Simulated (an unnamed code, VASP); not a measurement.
**Cross-check of NbC (Niobocarbide) between VASP and the unnamed code**

Wanted: the spread between two codes on one cell, functional and k mesh. The cell is taken from a series of runs on this material, whose earlier steps may have relaxed, scaled, displaced or heated it; both programs get it as it stands.

Method: plane waves, with VASP 6.6.1 beside it; PBE, in the unnamed code.

**1. The structure**

The structure is cubic, space group Fm-3m (No. 225). Conventional cell: a = 4.485 Å, b = 4.485 Å, c = 4.485 Å, α = 90.00°, β = 90.00°, γ = 90.00°. Nearest to Nb lie 6 C at 2.24 Å. Nearest to C lie 6 Nb at 2.24 Å. Farther neighbours are not listed.

Structure file:

```cif
data_structure
_symmetry_space_group_name_H-M 'Fm-3m'
_symmetry_Int_Tables_number 225
_cell_length_a 4.4850
_cell_length_b 4.4850
_cell_length_c 4.4850
_cell_angle_alpha 90.000
_cell_angle_beta 90.000
_cell_angle_gamma 90.000
_cell_volume 90.21
loop_
_atom_site_label
_atom_site_type_symbol
_atom_site_symmetry_multiplicity
_atom_site_Wyckoff_symbol
_atom_site_fract_x
_atom_site_fract_y
_atom_site_fract_z
_atom_site_occupancy
Nb1 Nb 4 a 0.00000 0.00000 0.00000 1
C1 C 4 b 0.50000 0.00000 0.00000 1
```

**2. The unnamed code: zone-centre phonons, PBE**

The unnamed code runs on its default PAW (the set named soft_2) files.

Second derivatives magnify differences that forces hide, and they need a tight electronic threshold.

The input, input.yaml:

```yaml
crystal:
  lattice:
    - [0.0, 2.2424821636, 2.2424821636]
    - [2.2424821636, 0.0, 2.2424821636]
    - [2.2424821636, 2.2424821636, 0.0]
  atoms:
    - { symbol: Nb, position: [0.0, 0.0, 0.0] }
    - { symbol: C, position: [0.5, 0.5, 0.5] }
kpoints:
  mp_grid: { grid: [16, 16, 16] }
hamiltonian:
  xc: pbe
scf:
  occupations: { method: methfessel_paxton, width: 0.15 }
output:
  eigenvalues: true
phonons:
  method: dfpt
  qmesh: [4, 4, 4]
  temperatures: { t_max: 1000, t_step: 50 }
  qpath:
    path:
      - [[0.0, 0.0, 0.0], [0.5, 0.0, 0.5], [0.625, 0.25, 0.625]]
      - [[0.375, 0.375, 0.75], [0.0, 0.0, 0.0], [0.5, 0.5, 0.5], [0.5, 0.25, 0.75], [0.5, 0.0, 0.5]]
    npoints: 10
```

Launch:

```bash
> dft run input.yaml --threads 4 --pin off --max-ram 7168MiB --backend cpu --events-out ev --progress --plain --runs-dir out
```

Numbers of over 12 decimals in the logs are rounded to 6 here.

The program printed:

```text
Engine: dft, x86_64-unknown-linux-gnu
Pseudopotentials: kind: paw
Pseudopotential: Nb, paw, valence charge 13, recommended cutoff 420 eV (normal), Nb.paw
Pseudopotential: C, paw, valence charge 4, recommended cutoff 420 eV (normal), C.paw
Functional definition: PBE
  parameter kappa = 0.804
  parameter beta = 0.066725
  exchange = pbe_x(kappa = kappa, mu = beta*pi^2/3)
  correlation = pbe_c(beta = beta)
Crystal: 2 atoms, lattice volume = 22.554 Å³
Basis set: ecut = 420 eV, 459 PW (Γ), exchange–correlation on 48×48×48 points (8 copies of the dense FFT grid, shifted against one another)
Bands: 13, of which v1, the nominal top of the filled ones, is band 9 counted from 1 (8 counted from 0)
Symmetry: 48 space group operations
k-points: 145 of 4096
Non-local potential: Nb, projectors of the file, l = 0: 3, l = 1: 2, l = 2: 2, l = 3: 1
Non-local potential: C, projectors of the file, l = 0: 2, l = 1: 2, l = 2: 1
PAW form: soft (Blöchl's): semilocal exchange-correlation on the pseudo side does not see the compensation charge
PAW one-centre angular grid: Nb, 590 points (default); XC on 64 Gauss nodes
PAW one-centre angular grid: C, 110 points (default); XC on 64 Gauss nodes
Initial density: superposition of atomic densities (neutral atoms: chi_scale 0, normalization atom), corrected by the library's trained network
Initial wavefunctions: pseudopotential atomic-orbital guess
Functional: x = pbe(κ = 0.804, μ = 0.219515), c = pbe(β = 0.066725)
SCF iter   1: F=—  HF=-4804.317245 eV  |F-HF|=—  |Δ(HF+E_count)|=         —  Δρ=4.79e-3  dr2=6.76e-3  ethr=1.77e-3  ⟨swp⟩=5.0  Hψ=21724  notcnv=0  defer=29
automatic band count: the SCF goes on with 17 bands, as 13 were too few: the levels above may hold too much charge
preconditioner: auto → none  [metal: Δε(μ)=0.019 eV  Ē_g=13.859 eV  σ=0.150 eV  W_gap=0.11  n_scr=8 (ndim 8)  ℏωp=23.5 eV  f_vac=0.000  D(μ)=0.74/eV (n_scr^D=8)  sad-step TF]
SCF iter   2: F=—  HF=-4804.316573 eV  |F-HF|=—  |Δ(HF+E_count)|=   6.72e-4  S|Δr|=    0.00e0  Δρ=3.56e-3  dr2=3.87e-3  ethr=3.98e-5  ⟨swp⟩=1.0  Hψ=3625  notcnv=0  defer=29
SCF iter   3: F=—  HF=-4804.315853 eV  |F-HF|=—  |Δ(HF+E_count)|=   7.20e-4  S|Δr|=    0.00e0  Δρ=9.16e-4  dr2=2.70e-4  ethr=2.27e-5  ⟨swp⟩=1.3  Hψ=2129  notcnv=0  defer=29
SCF iter   4: F=—  HF=-4804.315791 eV  |F-HF|=—  |Δ(HF+E_count)|=   6.24e-5  S|Δr|=    0.00e0  Δρ=9.09e-5  dr2=7.78e-7  ethr=1.59e-6  ⟨swp⟩=1.6  Hψ=2281  notcnv=0  defer=29
SCF iter   5: F=—  HF=-4804.315791 eV  |F-HF|=—  |Δ(HF+E_count)|=   7.97e-8  S|Δr|=    0.00e0  Δρ=2.66e-5  dr2=6.26e-8  ethr=4.58e-9  ⟨swp⟩=2.5  Hψ=3048  notcnv=0  defer=29
SCF iter   6: F=—  HF=-4804.315791 eV  |F-HF|=—  |Δ(HF+E_count)|=   6.25e-8  S|Δr|=    0.00e0  Δρ=1.71e-6  dr2=7.33e-10  ethr=3.68e-10  ⟨swp⟩=2.0  Hψ=2579  notcnv=0  defer=29
SCF iter   7: F=—  HF=-4804.315791 eV  |F-HF|=—  |Δ(HF+E_count)|=  1.02e-10  S|Δr|=    0.00e0  Δρ=2.70e-7  dr2=1.76e-11  ethr=4.31e-12  ⟨swp⟩=2.2  Hψ=2652  notcnv=0  defer=29
SCF iter   8: F=-4804.315791 eV  HF=-4804.315791 eV  |F-HF|=2.73e-12  |Δ(HF+E_count)|=  1.82e-12  S|Δr|=    0.00e0  Δρ=6.55e-8  dr2=7.77e-13  ethr=1.00e-12  ⟨swp⟩=7.8  Hψ=10244  notcnv=0
SCF 1 converged in 8 iterations: F = -4804.315791 eV  dr2 = 7.77e-13
  greatest PAW one-centre occupation: 0.998 electrons in one spin orbital (limit 2), on the Nb atom at site 0 (counted from 0), in its partial waves of l = 0
phonons: the bands overlap, so this run is a metal and interpolates without the dipole-dipole term. If the crystal is really an insulator or semiconductor, its LO-TO splitting is missing
NSCF: frozen V_eff on 145 k-points
NSCF: frozen V_eff on 349 k-points
DFPT response loops at q = (0, 0, 0) (fractional): preconditioner auto → Kerker (q_TF=auto, 2.603 Å⁻¹) (partly filled bands, converged f_vac=0.000); β = 1.00, the filter's whole step (`scf.mixing.beta` (0.50) is not read by the response loops under this deck's `scf.mixing.preconditioner`; to damp them name `kerker` or `kerker_dos`, under which they read `scf.mixing.beta`, and type it under 1.00, their step now; both keys bind the ground state too); Broyden in place of MSR1
NSCF: frozen V_eff on 4352 k-points
DFPT response loops at q = (0, 0, 0.25) (fractional): mixed as the last ones told, above
NSCF: frozen V_eff on 2196 k-points
DFPT response loops at q = (0, 0, -0.5) (fractional): mixed as the last ones told, above
NSCF: frozen V_eff on 2320 k-points
DFPT response loops at q = (0, 0.25, 0.25) (fractional): mixed as the last ones told, above
NSCF: frozen V_eff on 8192 k-points
DFPT response loops at q = (0, 0.25, -0.5) (fractional): mixed as the last ones told, above
NSCF: frozen V_eff on 4352 k-points
DFPT response loops at q = (0, 0.25, -0.25) (fractional): mixed as the last ones told, above
NSCF: frozen V_eff on 1242 k-points
DFPT response loops at q = (0, -0.5, -0.5) (fractional): mixed as the last ones told, above
NSCF: frozen V_eff on 2320 k-points
DFPT response loops at q = (0.25, -0.5, -0.25) (fractional): mixed as the last ones told, above
SCF converged after 8 iterations
Stability not checked: this state was not tested for a lower state beside it, because cold or Methfessel-Paxton smearing, or corrected tetrahedra, fill the levels in a way that the test cannot read (fill_not_monotonic; see scf.lower_state_search)
Free energy (F): -4804.315791 eV
Harris-Foulkes:  -4804.315791 eV  (|F-HF|=2.73e-12)
Internal energy: -4804.315682 eV  (E = F + TS)
E sigma→0 (E₀):  -4804.315764 eV
Entropy (-TS):   -0.000109 eV (-0.054 meV/atom)
Fermi energy:    18.559533 eV
--- Per-component energies (eV) ---
  E_band       = -36.404451
  E_kinetic    = 483.866332
  E_local      = -706.968315  (includes V_loc(G=0)·N_el)
  E_nonlocal   = 143.737914
  E_hartree    = 214.892135
  E_xc         = -224.995393
  E_vxc        = -274.424127  (∫ρ·V_xc dr)
  E_paw        = -3171.278052  (= ΣΔE_a)
  E_vpaw       = -112.400557  (= ΣTr[D̂ρ^β])
  E_aug_tail   = 0.000018  (compensation charges beyond the density's cutoff)
  E_ewald      = -1543.570321
  E_smearing   = -0.000109  (= −TS)
  E_closure    = -0.000000  (closes the sum)
  Σ components = -4804.315791   (vs F -4804.315791, Δ=0.00e0)
--- Band table (eV; the first three rows and the last of 145) ---
  k-point 0: bands = [... 5 lower, 17.2872, 17.2872, 17.2872, 18.3631, 18.3631, 18.3631, 18.9243, 18.9243, ... 4 higher]
  k-point 1: bands = [... 5 lower, 16.8273, 17.1172, 17.1172, 17.7903, 17.7903, 18.6283, 19.8610, 19.8610, ... 4 higher]
  k-point 2: bands = [... 5 lower, 15.9463, 16.3334, 16.3334, 17.8693, 17.8693, 18.9991, 21.1350, 21.1350, ... 4 higher]
  k-point 144: bands = [... 5 lower, 13.9860, 14.2271, 14.2271, 20.0966, 20.0966, 21.7643, 23.7027, 23.8679, ... 4 higher]
--- Phonons (Γ-DFPT): 2 representative perturbations + reference (Σ response iterations 6) ---
  ASR residual: 4.250e-5 → 0.000e0 eV/Å²; symmetrization residual: 1.986e-6 eV/Å²
  ASR residual per site (eV/Å²): 3.63e-5 4.25e-5
  Γ frequencies (cm⁻¹): 0.00 0.00 0.00 520.77 520.77 520.77
--- Phonons (arbitrary-q DFPT): 8 irreducible q on the 4×4×4 mesh ---
  q = [0.0000, 0.0000, 0.0000] (star 1, of the zone-centre solve; hermiticity 3.74e-7, symmetrization 6.34e-14): -0.00 0.00 0.00 520.77 520.77 520.77
  q = [0.0000, 0.0000, 0.2500] (star 8, 2 solved perturbations on 2176 of 4096 k-point pairs; hermiticity 5.60e-8, symmetrization 9.35e-14): 137.32 137.32 215.52 551.86 551.86 601.57
  q = [0.0000, 0.0000, -0.5000] (star 4, 2 solved perturbations on 1098 of 4096 k-point pairs; hermiticity 7.23e-15, symmetrization 1.92e-14): 93.45 93.45 132.27 576.41 576.41 635.22
  q = [0.0000, 0.2500, 0.2500] (star 6, 4 solved perturbations in 3616 linear systems a pass and spin channel, the states on 1160 of 4096 k-point pairs; hermiticity 2.93e-7, symmetrization 2.88e-14): 153.81 153.81 193.93 524.05 524.05 612.41
  q = [0.0000, 0.2500, -0.5000] (star 24, 4 solved perturbations in 12544 linear systems a pass and spin channel, the states on 4096 of 4096 k-point pairs; hermiticity 2.40e-7, symmetrization 1.99e-14): 175.20 188.67 224.36 554.89 569.45 585.35
  q = [0.0000, 0.2500, -0.2500] (star 12, 4 solved perturbations in 6672 linear systems a pass and spin channel, the states on 2176 of 4096 k-point pairs; hermiticity 2.66e-7, symmetrization 1.05e-13): 131.59 170.07 194.87 523.75 579.31 616.95
  q = [0.0000, -0.5000, -0.5000] (star 3, 4 solved perturbations in 1940 linear systems a pass and spin channel, the states on 621 of 4096 k-point pairs; hermiticity 3.78e-7, symmetrization 4.05e-14): 202.32 202.32 232.61 542.20 542.20 579.74
  q = [0.2500, -0.5000, -0.2500] (star 6, 4 solved perturbations in 3498 linear systems a pass and spin channel, the states on 1160 of 4096 k-point pairs; hermiticity 2.59e-7, symmetrization 3.94e-14): 174.75 219.53 219.53 534.70 534.70 585.34
  sum rule: each row above includes the acoustic sum rule's correction from the zone centre's row sums; it moved no ω² by more than (0.98 cm⁻¹)²
  mesh force constants: q→R imaginary residual 2.74e-18; ASR residual 4.250e-5 → 0.000e0 eV/Å²; symmetrization residual 7.105e-15 eV/Å²
  interpolated dispersion: 62 rows × 6 modes
  density of states and harmonic sums: on the 24×24×24 q-mesh, interpolated from the force constants of a 4×4×4 supercell (no non-analytic term)
  largest difference from the sums on the solved wave vectors: F 7.46e-3 eV, S 1.15e-5 and C_V 4.02e-6 eV/K
  zero-point energy: 0.138585 eV/cell   skipped modes (ω ≤ 0): 3   left out of the sums: 3.62e-5 of the cell's modes: C_V's classical limit lies that fraction below 3 k_B per atom; for a crystal, a wire or a layer, F and S can be off by more, and a phonons.interpolated_qmesh denser along its periods is the remedy for the sampling
```

Wall time 2.2 min (4 threads of Intel Xeon 6975P-C (Granite Rapids), shared host); peak memory 3.3 GiB.

The column dr2 measures how far the density is from self-consistency, as an energy; F and HF (Harris–Foulkes) agree once it is small.

(Continued in part 2 of 2.)

[Lines on the potential files, build, host, timing and source positions are cut from VASP's logs without a mark.]

[Logs are printed without paths, hosts, clocks, repeated set-up lines and the standing remarks that a program may print on its own settings, such as how far it seeks lower states.]

[Hosts, paths, dates, database ids (printed as entryN), source tags and the programs' standing remarks are cut or masked in the printed files.]

[VASP runs that did not converge can be left out without a line of their own.]
